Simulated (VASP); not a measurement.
# TiPd3 (Pm-3m) in VASP: further runs

TiPd3 is run at these levels: r2SCAN; tasks: single point.

Program: VASP 6.6.1. These are calculated values, not measurements. Logs are shortened: lines on timing, memory, paths and dates and some standing lists are left out, and cuts for length are marked.

## 1. The cell of the first run

It takes space group Pm-3m (No. 221, cubic). Conventional cell: a = 3.843 Å, b = 3.843 Å, c = 3.843 Å, α = 90.00°, β = 90.00°, γ = 90.00°. Within 3.6 Å of Ti (site symmetry m-3m) lie 12 Pd at 2.72 Å. Pd (site symmetry 4/mmm) has 4 Ti at 2.72 Å and 8 Pd at 2.72 Å within 3.6 Å.

## 2. Single point, r2SCAN

Input file POSCAR:

```
TiPd3
1.0
    3.8427404900      0.0000000000      0.0000000000
    0.0000000000      3.8427404900      0.0000000000
    0.0000000000      0.0000000000      3.8427404900
Ti Pd
1 3
Direct
    0.0000000000      0.0000000000      0.0000000000
    0.0000000000      0.5000000000      0.5000000000
    0.5000000000      0.0000000000      0.5000000000
    0.5000000000      0.5000000000      0.0000000000
```

Input file INCAR.step1:

```
SYSTEM = TiPd3
PREC = Accurate
ENCUT = 520
ISMEAR = -1
SIGMA = 0.1
LREAL = .False.
LASPH = .True.
NELM = 100
NBANDS = 29
GGA = PE
ALGO = Normal
EDIFF = 1E-4
LWAVE = .True.
LCHARG = .False.
```

Input file INCAR.step2:

```
SYSTEM = TiPd3
PREC = Accurate
ENCUT = 520
EDIFF = 1E-7
ISMEAR = -1
SIGMA = 0.1
LREAL = .False.
LASPH = .True.
NELM = 100
ALGO = Normal
ISIF = 2
LWAVE = .False.
LCHARG = .False.
METAGGA = R2SCAN
LMIXTAU = .True.
NBANDS = 29
ISTART = 1
```

Input file KPOINTS:

```
regular mesh
0
Gamma
  9 9 9
  0 0 0
```

Potentials or basis: VASP PAW PBE potentials, release 64 (Ti_sv, Pd).

Run with:

```
cat potpaw_PBE.64/Ti_sv/POTCAR potpaw_PBE.64/Pd/POTCAR > POTCAR
cp INCAR.step1 INCAR
mpirun -np 1 vasp_std > vasp.out
cp INCAR.step2 INCAR
mpirun -np 1 vasp_std > vasp.out
```

OUTCAR:

```text
SYSTEM = TiPd3
   PREC = Accurate
   ENCUT = 520
   EDIFF = 1E-7
   ISMEAR = -1
   LREAL = .False.
   LASPH = .True.
   NELM = 100
   ISIF = 2
   METAGGA = R2SCAN
   ISTART = 1

 ion  position               nearest neighbor table
   1  0.000  0.000  0.000-   2 2.72   3 2.72   4 2.72   2 2.72   3 2.72   2 2.72   4 2.72   2 2.72
                             3 2.72   4 2.72   3 2.72   4 2.72
   2  0.000  0.500  0.500-   1 2.72   3 2.72   4 2.72   1 2.72   4 2.72   1 2.72   3 2.72   1 2.72
                             3 2.72   4 2.72   4 2.72   3 2.72
   3  0.500  0.000  0.500-   1 2.72   2 2.72   4 2.72   1 2.72   4 2.72   2 2.72   4 2.72   4 2.72
                             1 2.72   2 2.72   1 2.72   2 2.72
   4  0.500  0.500  0.000-   1 2.72   2 2.72   3 2.72   2 2.72   3 2.72   1 2.72   3 2.72   3 2.72
                             1 2.72   2 2.72   2 2.72   1 2.72

  LATTYP: Found a simple cubic cell.
 ALAT       =     3.8427404900

  Lattice vectors:

 A1 = (   3.8427404900,   0.0000000000,   0.0000000000)
 A2 = (   0.0000000000,   3.8427404900,   0.0000000000)
 A3 = (   0.0000000000,   0.0000000000,   3.8427404900)

Analysis of symmetry for initial positions (statically):
=====================================================================
 Subroutine PRICEL returns:
 Original cell was already a primitive cell.

 Routine SETGRP: Setting up the symmetry group for a
 simple cubic supercell.

 Subroutine GETGRP returns: Found 48 space group operations
 (whereof 48 operations were pure point group operations)
 out of a pool of 48 trial point group operations.

The static configuration has the point symmetry O_h .

Analysis of symmetry for dynamics (positions and initial velocities):
=====================================================================
 Subroutine PRICEL returns:
 Original cell was already a primitive cell.

 Routine SETGRP: Setting up the symmetry group for a
 simple cubic supercell.

 Subroutine GETGRP returns: Found 48 space group operations
 (whereof 48 operations were pure point group operations)
 out of a pool of 48 trial point group operations.

The dynamic configuration has the point symmetry O_h .

 Subroutine INISYM returns: Found 48 space group operations
 (whereof 48 operations are pure point group operations),
 and found     1 'primitive' translations

----------------------------------------------------------------------------------------

                                     Primitive cell

  volume of cell :      56.7444

  direct lattice vectors                    reciprocal lattice vectors
     3.842740490  0.000000000  0.000000000     0.260230948  0.000000000  0.000000000
     0.000000000  3.842740490  0.000000000     0.000000000  0.260230948  0.000000000
     0.000000000  0.000000000  3.842740490     0.000000000  0.000000000  0.260230948

  length of vectors
     3.842740490  3.842740490  3.842740490     0.260230948  0.260230948  0.260230948

  position of ions in fractional coordinates (direct lattice)
     0.000000000  0.000000000  0.000000000
     0.000000000  0.500000000  0.500000000
     0.500000000  0.000000000  0.500000000
     0.500000000  0.500000000  0.000000000

  ion indices of the primitive-cell ions
   primitive index   ion index
                 1           1
                 2           2
                 3           3
                 4           4

----------------------------------------------------------------------------------------

 KPOINTS: regular mesh

Automatic generation of k-mesh.
 Grid dimensions read from file:
 generate k-points for:    9    9    9

 Generating k-lattice:

  Cartesian coordinates                     Fractional coordinates (reciprocal lattice)
     0.028914550  0.000000000  0.000000000     0.111111111  0.000000000  0.000000000
     0.000000000  0.028914550  0.000000000     0.000000000  0.111111111  0.000000000
     0.000000000  0.000000000  0.028914550     0.000000000  0.000000000  0.111111111

  Length of vectors
     0.028914550  0.028914550  0.028914550

  Shift w.r.t. Gamma in fractional coordinates (k-lattice)
     0.000000000  0.000000000  0.000000000

 Subroutine IBZKPT returns following result:
 ===========================================

 Found     35 irreducible k-points:

 Following reciprocal coordinates:
            Coordinates               Weight
  0.000000  0.000000  0.000000      1.000000
  0.111111  0.000000  0.000000      6.000000
  0.222222  0.000000  0.000000      6.000000
  0.333333  0.000000  0.000000      6.000000
  0.444444  0.000000  0.000000      6.000000
  0.111111  0.111111  0.000000     12.000000
[... 16 lines left out ...]
  0.333333  0.333333  0.111111     24.000000
  0.444444  0.333333  0.111111     48.000000
 [... further k-points ...]
   k-points           NKPTS =     35   k-points in BZ     NKDIM =     35   number of bands    NBANDS=     29
   number of dos      NEDOS =    301   number of ions     NIONS =      4
   total plane-waves  NPLWV =  27000
   dimension x,y,z NGX =    30 NGY =   30 NGZ =   30
   dimension x,y,z NGXF=    60 NGYF=   60 NGZF=   60
   ions per type =               1   3
   NGX,Y,Z   is equivalent  to a cutoff of  12.98, 12.98, 12.98 a.u.
   NGXF,Y,Z  is equivalent  to a cutoff of  25.96, 25.96, 25.96 a.u.
 SYSTEM =  TiPd3
   PREC   = accura    normal or accurate (medium, high low for compatibility)
   ISTART =      1    job   : 0-new  1-cont  2-samecut
   ICHARG =      0    charge: 1-file 2-atom 10-const
   ISPIN  =      1    spin polarized calculation?
   LNONCOLLINEAR =      F non collinear calculations
   LSORBIT =      F    spin-orbit coupling
   LASPH  =      T    aspherical Exc in radial PAW
   ENCUT  =  520.0 eV  38.22 Ry    6.18 a.u.   7.14  7.14  7.14*2*pi/ulx,y,z
   NELM   =    100;   NELMIN=  2; NELMDL=  0     # of ELM steps
   EDIFF  = 0.1E-06   stopping-criterion for ELM
   LREAL  =      F    real-space projection
   EDIFFG = 0.1E-05   stopping-criterion for IOM
   NSW    =      0    number of steps for IOM
   IBRION =     -1    ionic relax: 0-MD 1-quasi-New 2-CG
   NFREE  =      0    steps in history (QN), initial steepest desc. (CG)
   ISIF   =      2    stress and relaxation
   ISYM   =      2    0-nonsym 1-usesym 2-fastsym
   POTIM  = 0.5000    time-step for ionic-motion
   TEBEG  =    0.0;   TEEND  =   0.0 temperature during run
   PSTRESS=    0.0 pullay stress
   NELECT =      42.0000    total number of electrons
   NUPDOWN=      -1.0000    fix difference up-down
   EMIN   =  10.00;   EMAX   =-10.00  energy-range for DOS
   EFERMI =   0.00;   METHOD = LEGACY
   ISMEAR =    -1;   SIGMA  =   0.10  broadening in eV -4-tet -1-fermi 0-gaus
   EFERMI_NEDOS =   21; number of points for ismear=-14 and -15
   IALGO  =     38    algorithm
   IMIX   =      4    mixing-type and parameters
     AMIX     =   0.40;   BMIX     =  1.00
     AMIX_MAG =   1.60;   BMIX_MAG =  1.00
  volume/ion in A,a.u.               =      14.19        95.73
  Fermi-wavevector in a.u.,A,eV,Ry     =   1.480870  2.798438 29.837241  2.192975
  Thomas-Fermi vector in A             =   2.594850
   LORBIT       =      0    0 simple, 1 ext, 2 COOP (PROOUT), +10 PAW based schemes
   METAGGA = R2SCAN    functional components
   LHFCALC =     F    Hartree Fock is set to
   AEXX    =    0.0000 exact exchange contribution
   IVDW    =     0    specifies the selected vdW correction
   LEPSILON=     F    determine dielectric tensor
   LRPA    =     F    only Hartree local field effects (RPA)
 non-spin polarized calculation
  energy-cutoff  :      520.00
  volume of cell :       56.74
 maximum number of plane-waves:      1551
 NGX is ok and might be reduce to    30
   NGX = 15   NGY = 15   NGZ = 15

 number of electron      42.0000005 magnetization

 Free energy of the ion-electron system (eV)
  ---------------------------------------------------
  ext. energy  EPLUGINS =         0.00000000
  ---------------------------------------------------
  free energy    TOTEN  =       -84.39682525 eV

  energy without entropy =      -84.35310552  energy(sigma->0) =      -84.37496539

 E-fermi :  11.3407     XC(G=0): -14.3068

 val. band max:       11.3288349029   @ k =   0.4444   0.0000   0.0000
 cond. band min:      11.4567904759   @ k =   0.2222   0.0000   0.0000
 fundamental gap:      0.1279555731
 Fermi energy:        11.3406866278

 k-point     1 :       0.0000    0.0000    0.0000
  band No.  band energies     occupation
      1     -49.1970      2.00000
      2     -24.3731      2.00000
      3     -24.3731      2.00000
      4     -24.3731      2.00000
      5       2.9013      2.00000
      6       4.6187      2.00000
[... 21 lines left out ...]
     28      14.0156      0.00000
     29      22.0504      0.00000

 k-point     2 :       0.1111    0.0000    0.0000
  band No.  band energies     occupation
      1     -49.1967      2.00000
      2     -24.3766      2.00000
      3     -24.3736      2.00000
      4     -24.3736      2.00000
      5       3.0635      2.00000
      6       4.7143      2.00000
[... 21 lines left out ...]
     28      14.9081      0.00000
     29      22.0030      0.00000

 k-point     3 :       0.2222    0.0000    0.0000
  band No.  band energies     occupation
      1     -49.1961      2.00000
      2     -24.3854      2.00000
      3     -24.3748      2.00000
      4     -24.3748      2.00000
      5       3.5297      2.00000
      6       4.9786      2.00000
[... 21 lines left out ...]
     28      16.3064      0.00000
     29      21.8638      0.00000

 k-point     4 :       0.3333    0.0000    0.0000
  band No.  band energies     occupation
      1     -49.1955      2.00000
      2     -24.3955      2.00000
      3     -24.3762      2.00000
      4     -24.3762      2.00000
      5       4.2171      2.00000
      6       5.2790      2.00000
[... 597 lines left out ...]
     28      17.5856      0.00000
     29      19.4052      0.00000

 k-point    23 :       0.3333    0.3333    0.1111
  band No.  band energies     occupation
      1     -49.1945      2.00000
      2     -24.3941      2.00000
      3     -24.3897      2.00000
      4     -24.3803      2.00000
      5       5.1543      2.00000
      6       5.7136      2.00000
[... 21 lines left out ...]
     28      17.1980      0.00000
     29      19.3221      0.00000

 k-point    24 :       0.4444    0.3333    0.1111
  band No.  band energies     occupation
      1     -49.1943      2.00000
      2     -24.3963      2.00000
      3     -24.3909      2.00000
      4     -24.3810      2.00000
      5       5.5427      2.00000
      6       5.8080      2.00000
[... 21 lines left out ...]
     28      16.1636      0.00000
     29      20.2133      0.00000

 [... further k-points ...]
[... 5 lines left out ...]
  --------------------------------------------------------------------------------------
  -------------------------------------------------------------------------------------
  Total        3.3968594      3.3968594      3.3968594      0.0000000      0.0000000     -0.0000000
  in kB       95.9102414     95.9102414     95.9102414      0.0000000      0.0000000     -0.0000000
  external PRESSURE =      95.9102414 kB  Pullay stress =       0.0000000 kB

 VOLUME and BASIS-vectors are now :
 -----------------------------------------------------------------------------
  energy-cutoff  :      520.00
  volume of cell :       56.74
      direct lattice vectors                 reciprocal lattice vectors
     3.842740490  0.000000000  0.000000000     0.260230948  0.000000000  0.000000000
     0.000000000  3.842740490  0.000000000     0.000000000  0.260230948  0.000000000
     0.000000000  0.000000000  3.842740490     0.000000000  0.000000000  0.260230948

 POSITION                                       TOTAL-FORCE (eV/Angst)
 -----------------------------------------------------------------------------------
      0.00000      0.00000      0.00000         0.000000      0.000000      0.000000
      0.00000      1.92137      1.92137         0.000000      0.000000      0.000000
      1.92137      0.00000      1.92137         0.000000      0.000000      0.000000
      1.92137      1.92137      0.00000         0.000000      0.000000      0.000000
 -----------------------------------------------------------------------------------
    total drift:                                0.000000      0.000000     -0.000000

  FREE ENERGIE OF THE ION-ELECTRON SYSTEM (eV)
  ---------------------------------------------------
  free  energy   TOTEN  =       -84.3968252468 eV

  energy  without entropy=      -84.3531055234  energy(sigma->0) =      -84.37496539
```

It took 1.8 min on 1 thread of Intel Xeon 6975P-C (Granite Rapids), shared host; peak memory 0.2 GiB.

Results:

| Item | Value |
| --- | --- |
| Free energy | -84.3968 eV |
| Pressure | 9.6 GPa |
| Band gap on the k mesh | zero (bands 21 and 22 overlap by 1.38 eV) |

Levels at points of the mesh, in eV from the Fermi level:
```
           k point  band 17  band 18  band 19  band 20  band 21  band 22  band 23  band 24  band 25  band 26
(0.00, 0.00, 0.00)    -1.14    -0.60    -0.60    -0.60     1.36     1.36     1.97     1.97     1.97     2.67
```

Caveat: the pressure is far from zero, so the cell isn’t at rest at this level; the potentials were made for another functional, which shifts forces and pressure.

[end of part 1 of 3]
